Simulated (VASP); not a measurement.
# RbInF3 (Fm-3m) in VASP: single point with PBEsol

Aim: the single point of RbInF3 with PBEsol.

Program: VASP 6.6.1. These are calculated values, not measurements. Logs are shortened: lines on timing, memory, paths and dates and some standing lists are left out, and cuts for length are marked.

### Step 1. The structure

Symmetry: Fm-3m, No. 225, cubic system. The conventional cell has a = 9.247 Å, b = 9.247 Å, c = 9.247 Å, α = 90.00°, β = 90.00°, γ = 90.00°. Rb (site symmetry -43m) has 12 F at 3.28 Å as nearest neighbours. Around In (site symmetry m-3m) lie 6 F at 2.54 Å. In (site symmetry m-3m) is surrounded by 6 F at 2.08 Å. F (site symmetry 4mm) has 1 In at 2.08 Å as nearest neighbours.

The cell comes from a database or a generator and needn't be the stable form of this composition.

### Step 2. Single point, PBEsol

Input file INCAR:

```
SYSTEM = RbInF3
PREC     = Accurate       ! precision mode
ENCUT    = 520            ! plane-wave cutoff, eV
EDIFF    = 1E-6           ! SCF threshold, eV
ISMEAR   = 0              ! smearing method
SIGMA    = 0.01           ! smearing width, eV
LREAL    = .FALSE.        ! projectors in reciprocal space
LASPH    = .TRUE.         ! aspherical terms in the spheres
NELM     = 100            ! most SCF steps
ALGO     = Normal         ! electronic algorithm
ISIF     = 2              ! what is computed and relaxed
LWAVE    = .FALSE.        ! write WAVECAR
LCHARG   = .TRUE.         ! write CHGCAR
GGA      = PS             ! functional
LELF     = .TRUE.         ! ELF
LVHAR    = .TRUE.       
NBANDS   = 54             ! bands
```

Input file KPOINTS:

```
Automatic mesh
0
G
  4 4 4
  0 0 0
```

Input file POSCAR:

```
RbInF3
1.0
    0.0000000000      4.6235380000      4.6235380000
    4.6235380000      0.0000000000      4.6235380000
    4.6235380000      4.6235380000      0.0000000000
Rb In F
2 2 6
Direct
    0.7500000000      0.7500000000      0.7500000000
    0.2500000000      0.2500000000      0.2500000000
    0.5000000000      0.5000000000      0.5000000000
    0.0000000000      0.0000000000      0.0000000000
    0.7746070000      0.2253930000      0.2253930000
    0.2253930000      0.2253930000      0.7746070000
    0.2253930000      0.7746070000      0.7746070000
    0.2253930000      0.7746070000      0.2253930000
    0.7746070000      0.2253930000      0.7746070000
    0.7746070000      0.7746070000      0.2253930000
```

Potentials or basis: VASP PAW PBE potentials, release 64 (Rb_sv, In_d, F).

Started as:

```console
$ cat potpaw_PBE.64/Rb_sv/POTCAR potpaw_PBE.64/In_d/POTCAR potpaw_PBE.64/F/POTCAR > POTCAR
$ mpirun -np 1 vasp_std > vasp.out
```

OUTCAR:

```text
SYSTEM = RbInF3
   PREC = Accurate
   ENCUT = 520
   EDIFF = 1E-6
   ISMEAR = 0
   LREAL = .FALSE.
   LASPH = .TRUE.
   NELM = 100
   ISIF = 2
   GGA = PS

 ion  position               nearest neighbor table
   1  0.750  0.750  0.750-   7 3.28   9 3.28  10 3.28   5 3.28   8 3.28  10 3.28   5 3.28   6 3.28
                             9 3.28   6 3.28   7 3.28   8 3.28   4 4.00   3 4.00   3 4.00   4 4.00
   2  0.250  0.250  0.250-   5 3.28   9 3.28  10 3.28   7 3.28   8 3.28  10 3.28   6 3.28   7 3.28
                             9 3.28   5 3.28   6 3.28   8 3.28   3 4.00   4 4.00   4 4.00   4 4.00
   3  0.500  0.500  0.500-   5 2.54   6 2.54   7 2.54   8 2.54   9 2.54  10 2.54   2 4.00   2 4.00
                             1 4.00   2 4.00   2 4.00   1 4.00   1 4.00   1 4.00
   4  0.000  0.000  0.000-   5 2.08   6 2.08   7 2.08   8 2.08   9 2.08  10 2.08   1 4.00   1 4.00
                             1 4.00   2 4.00   1 4.00   2 4.00   2 4.00   2 4.00
   5  0.775  0.225  0.225-   4 2.08   3 2.54   2 3.28   1 3.28   1 3.28   2 3.28
   6  0.225  0.225  0.775-   4 2.08   3 2.54   2 3.28   1 3.28   1 3.28   2 3.28
   7  0.225  0.775  0.775-   4 2.08   3 2.54   1 3.28   1 3.28   2 3.28   2 3.28
   8  0.225  0.775  0.225-   4 2.08   3 2.54   2 3.28   1 3.28   1 3.28   2 3.28
   9  0.775  0.225  0.775-   4 2.08   3 2.54   1 3.28   1 3.28   2 3.28   2 3.28
  10  0.775  0.775  0.225-   4 2.08   3 2.54   1 3.28   1 3.28   2 3.28   2 3.28

  LATTYP: Found a face centered cubic cell.
 ALAT       =     9.2470760000

  Lattice vectors:

 A1 = (   0.0000000000,   4.6235380000,   4.6235380000)
 A2 = (   4.6235380000,   0.0000000000,   4.6235380000)
 A3 = (   4.6235380000,   4.6235380000,   0.0000000000)

Analysis of symmetry for initial positions (statically):
=====================================================================
 Subroutine PRICEL returns:
 Original cell was already a primitive cell.

 Routine SETGRP: Setting up the symmetry group for a
 face centered cubic supercell.

 Subroutine GETGRP returns: Found 48 space group operations
 (whereof 48 operations were pure point group operations)
 out of a pool of 48 trial point group operations.

The static configuration has the point symmetry O_h .

Analysis of symmetry for dynamics (positions and initial velocities):
=====================================================================
 Subroutine PRICEL returns:
 Original cell was already a primitive cell.

 Routine SETGRP: Setting up the symmetry group for a
 face centered cubic supercell.

 Subroutine GETGRP returns: Found 48 space group operations
 (whereof 48 operations were pure point group operations)
 out of a pool of 48 trial point group operations.

[... 112 lines left out ...]
   EMIN   =  10.00;   EMAX   =-10.00  energy-range for DOS
   EFERMI =   0.00;   METHOD = LEGACY
   ISMEAR =     0;   SIGMA  =   0.01  broadening in eV -4-tet -1-fermi 0-gaus
   EFERMI_NEDOS =   21; number of points for ismear=-14 and -15
   IALGO  =     38    algorithm
   IMIX   =      4    mixing-type and parameters
     AMIX     =   0.40;   BMIX     =  1.00
     AMIX_MAG =   1.60;   BMIX_MAG =  1.00
  volume/ion in A,a.u.               =      19.77       133.40
  Fermi-wavevector in a.u.,A,eV,Ry     =   1.240480  2.344168 20.936529  1.538791
  Thomas-Fermi vector in A             =   2.374919
   LORBIT       =      0    0 simple, 1 ext, 2 COOP (PROOUT), +10 PAW based schemes
   GGA     = PS    functional components
   LHFCALC =     F    Hartree Fock is set to
   AEXX    =    0.0000 exact exchange contribution
   IVDW    =     0    specifies the selected vdW correction
   LEPSILON=     F    determine dielectric tensor
   LRPA    =     F    only Hartree local field effects (RPA)
 non-spin polarized calculation
 Gauss-broadening in eV      SIGMA  =   0.01
  energy-cutoff  :      520.00
  volume of cell :      197.68
 maximum number of plane-waves:      5360
 NGX is ok and might be reduce to    50
   NGX = 25   NGY = 25   NGZ = 25

 number of electron      85.9999993 magnetization

 Free energy of the ion-electron system (eV)
  ---------------------------------------------------
  ext. energy  EPLUGINS =         0.00000000
  ---------------------------------------------------
  free energy    TOTEN  =       -44.22275755 eV

  energy without entropy =      -44.22275755  energy(sigma->0) =      -44.22275755

 E-fermi :   1.6324     XC(G=0):  -8.7829

 val. band max:        1.5319539197   @ k =   0.5000   0.5000   0.0000
 cond. band min:       3.9118890899   @ k =   0.5000   0.0000   0.0000
 fundamental gap:      2.3799351702
 Fermi energy:         1.6324402271

 k-point     1 :       0.0000    0.0000    0.0000
  band No.  band energies     occupation
      1     -24.7018      2.00000
      2     -24.6810      2.00000
      3     -21.3559      2.00000
      4     -21.0979      2.00000
      5     -21.0979      2.00000
      6     -21.0445      2.00000
[... 445 lines left out ...]
     53       9.3436      0.00000
     54       9.5450      0.00000

------------------------ aborting loop because EDIFF is reached ----------------------------------------

  FORCE on cell =-STRESS in cart. coord.  units (eV):
  Direction    XX          YY          ZZ          XY          YZ          ZX
  --------------------------------------------------------------------------------------
  -------------------------------------------------------------------------------------
  Total       -0.0047016     -0.0047016     -0.0047016     -0.0000000     -0.0000000     -0.0000000
  in kB       -0.0381072     -0.0381072     -0.0381072     -0.0000000     -0.0000000     -0.0000000
  external PRESSURE =      -0.0381072 kB  Pullay stress =       0.0000000 kB

 VOLUME and BASIS-vectors are now :
 -----------------------------------------------------------------------------
  energy-cutoff  :      520.00
  volume of cell :      197.68
      direct lattice vectors                 reciprocal lattice vectors
     0.000000000  4.623538000  4.623538000    -0.108142293  0.108142293  0.108142293
     4.623538000  0.000000000  4.623538000     0.108142293 -0.108142293  0.108142293
     4.623538000  4.623538000  0.000000000     0.108142293  0.108142293 -0.108142293

 POSITION                                       TOTAL-FORCE (eV/Angst)
 -----------------------------------------------------------------------------------
      6.93531      6.93531      6.93531         0.000000      0.000000     -0.000000
      2.31177      2.31177      2.31177        -0.000000      0.000000     -0.000000
      4.62354      4.62354      4.62354         0.000000      0.000000     -0.000000
      0.00000      0.00000      0.00000         0.000000      0.000000     -0.000000
      2.08423      4.62354      4.62354         0.137724      0.000000     -0.000000
      4.62354      4.62354      2.08423         0.000000      0.000000      0.137724
      7.16285      4.62354      4.62354        -0.137724      0.000000     -0.000000
      4.62354      2.08423      4.62354         0.000000      0.137724     -0.000000
      4.62354      7.16285      4.62354         0.000000     -0.137724     -0.000000
      4.62354      4.62354      7.16285         0.000000      0.000000     -0.137724
 -----------------------------------------------------------------------------------
    total drift:                                0.000000      0.000000      0.000000

  FREE ENERGIE OF THE ION-ELECTRON SYSTEM (eV)
  ---------------------------------------------------
  free  energy   TOTEN  =       -44.2227575547 eV

  energy  without entropy=      -44.2227575547  energy(sigma->0) =      -44.22275755
```

OSZICAR:

```text
N       E                     dE             d eps       ncg     rms          rms(c)
DAV:   1     0.110409128174E+04    0.11041E+04   -0.40272E+04   864   0.174E+03
DAV:   2     0.137571104726E+03   -0.96652E+03   -0.90655E+03   942   0.487E+02
DAV:   3    -0.363200254110E+02   -0.17389E+03   -0.17042E+03   946   0.214E+02
DAV:   4    -0.483569920369E+02   -0.12037E+02   -0.11947E+02  1232   0.574E+01
DAV:   5    -0.488050018771E+02   -0.44801E+00   -0.44747E+00  1346   0.105E+01    0.138E+01
DAV:   6    -0.443315532288E+02    0.44734E+01   -0.17712E+01  1292   0.320E+01    0.901E+00
DAV:   7    -0.442895686532E+02    0.41985E-01   -0.13349E+00   984   0.555E+00    0.320E+00
DAV:   8    -0.442323876200E+02    0.57181E-01   -0.11479E-01  1258   0.213E+00    0.138E+00
DAV:   9    -0.442207051964E+02    0.11682E-01   -0.51891E-02  1224   0.159E+00    0.246E-01
DAV:  10    -0.442223723692E+02   -0.16672E-02   -0.52561E-03  1258   0.449E-01    0.112E-01
DAV:  11    -0.442227435378E+02   -0.37117E-03   -0.81991E-04  1104   0.150E-01    0.388E-02
DAV:  12    -0.442227525596E+02   -0.90219E-05   -0.61931E-05  1428   0.449E-02    0.185E-02
DAV:  13    -0.442227571319E+02   -0.45722E-05   -0.10363E-05  1050   0.184E-02    0.478E-03
DAV:  14    -0.442227575547E+02   -0.42277E-06   -0.16717E-06   768   0.743E-03
   1 F= -.44222758E+02 E0= -.44222758E+02  d E =-.371099E-47
```

Wall time 87 s (1 thread of Intel Xeon Platinum 8488C (Sapphire Rapids), shared host); peak memory 0.37 GiB.

Results:

```
Free energy            : -44.2228 eV
Pressure               : 0.0 GPa
Largest force          : 0.138 eV/Å
Band gap on the k mesh : 2.38 eV, indirect (least direct gap 2.80 eV)
```

Forces on the atoms (eV/Å):
```
Rb   0.000  0.000  0.000
Rb   0.000  0.000  0.000
In   0.000  0.000  0.000
In   0.000  0.000  0.000
F    0.138  0.000  0.000
F    0.000  0.000  0.138
F   -0.138  0.000  0.000
F    0.000  0.138  0.000
F    0.000 -0.138  0.000
F    0.000  0.000 -0.138
```

Levels at points of the mesh, in eV from the valence-band top:
| k point | band 40 | band 41 | band 42 | band 43 | band 44 | band 45 | band 46 | band 47 |
| --- | --- | --- | --- | --- | --- | --- | --- | --- |
| (0.00, 0.00, 0.00) | -3.42 | -3.42 | -3.42 | -1.68 | 3.96 | 4.05 | 4.05 | 4.05 |
| (0.50, 0.00, 0.00) | -3.50 | -3.49 | -3.49 | -0.42 | 2.38 | 4.81 | 4.81 | 5.74 |
| (0.50, 0.50, 0.00) | -3.63 | -3.49 | -3.42 | 0.00 | 3.68 | 3.76 | 4.67 | 4.67 |

Caveat: the PAW data sets were made with another functional, which shifts forces and pressure a little; spin-orbit coupling is left out, which moves the levels of the heavy elements.
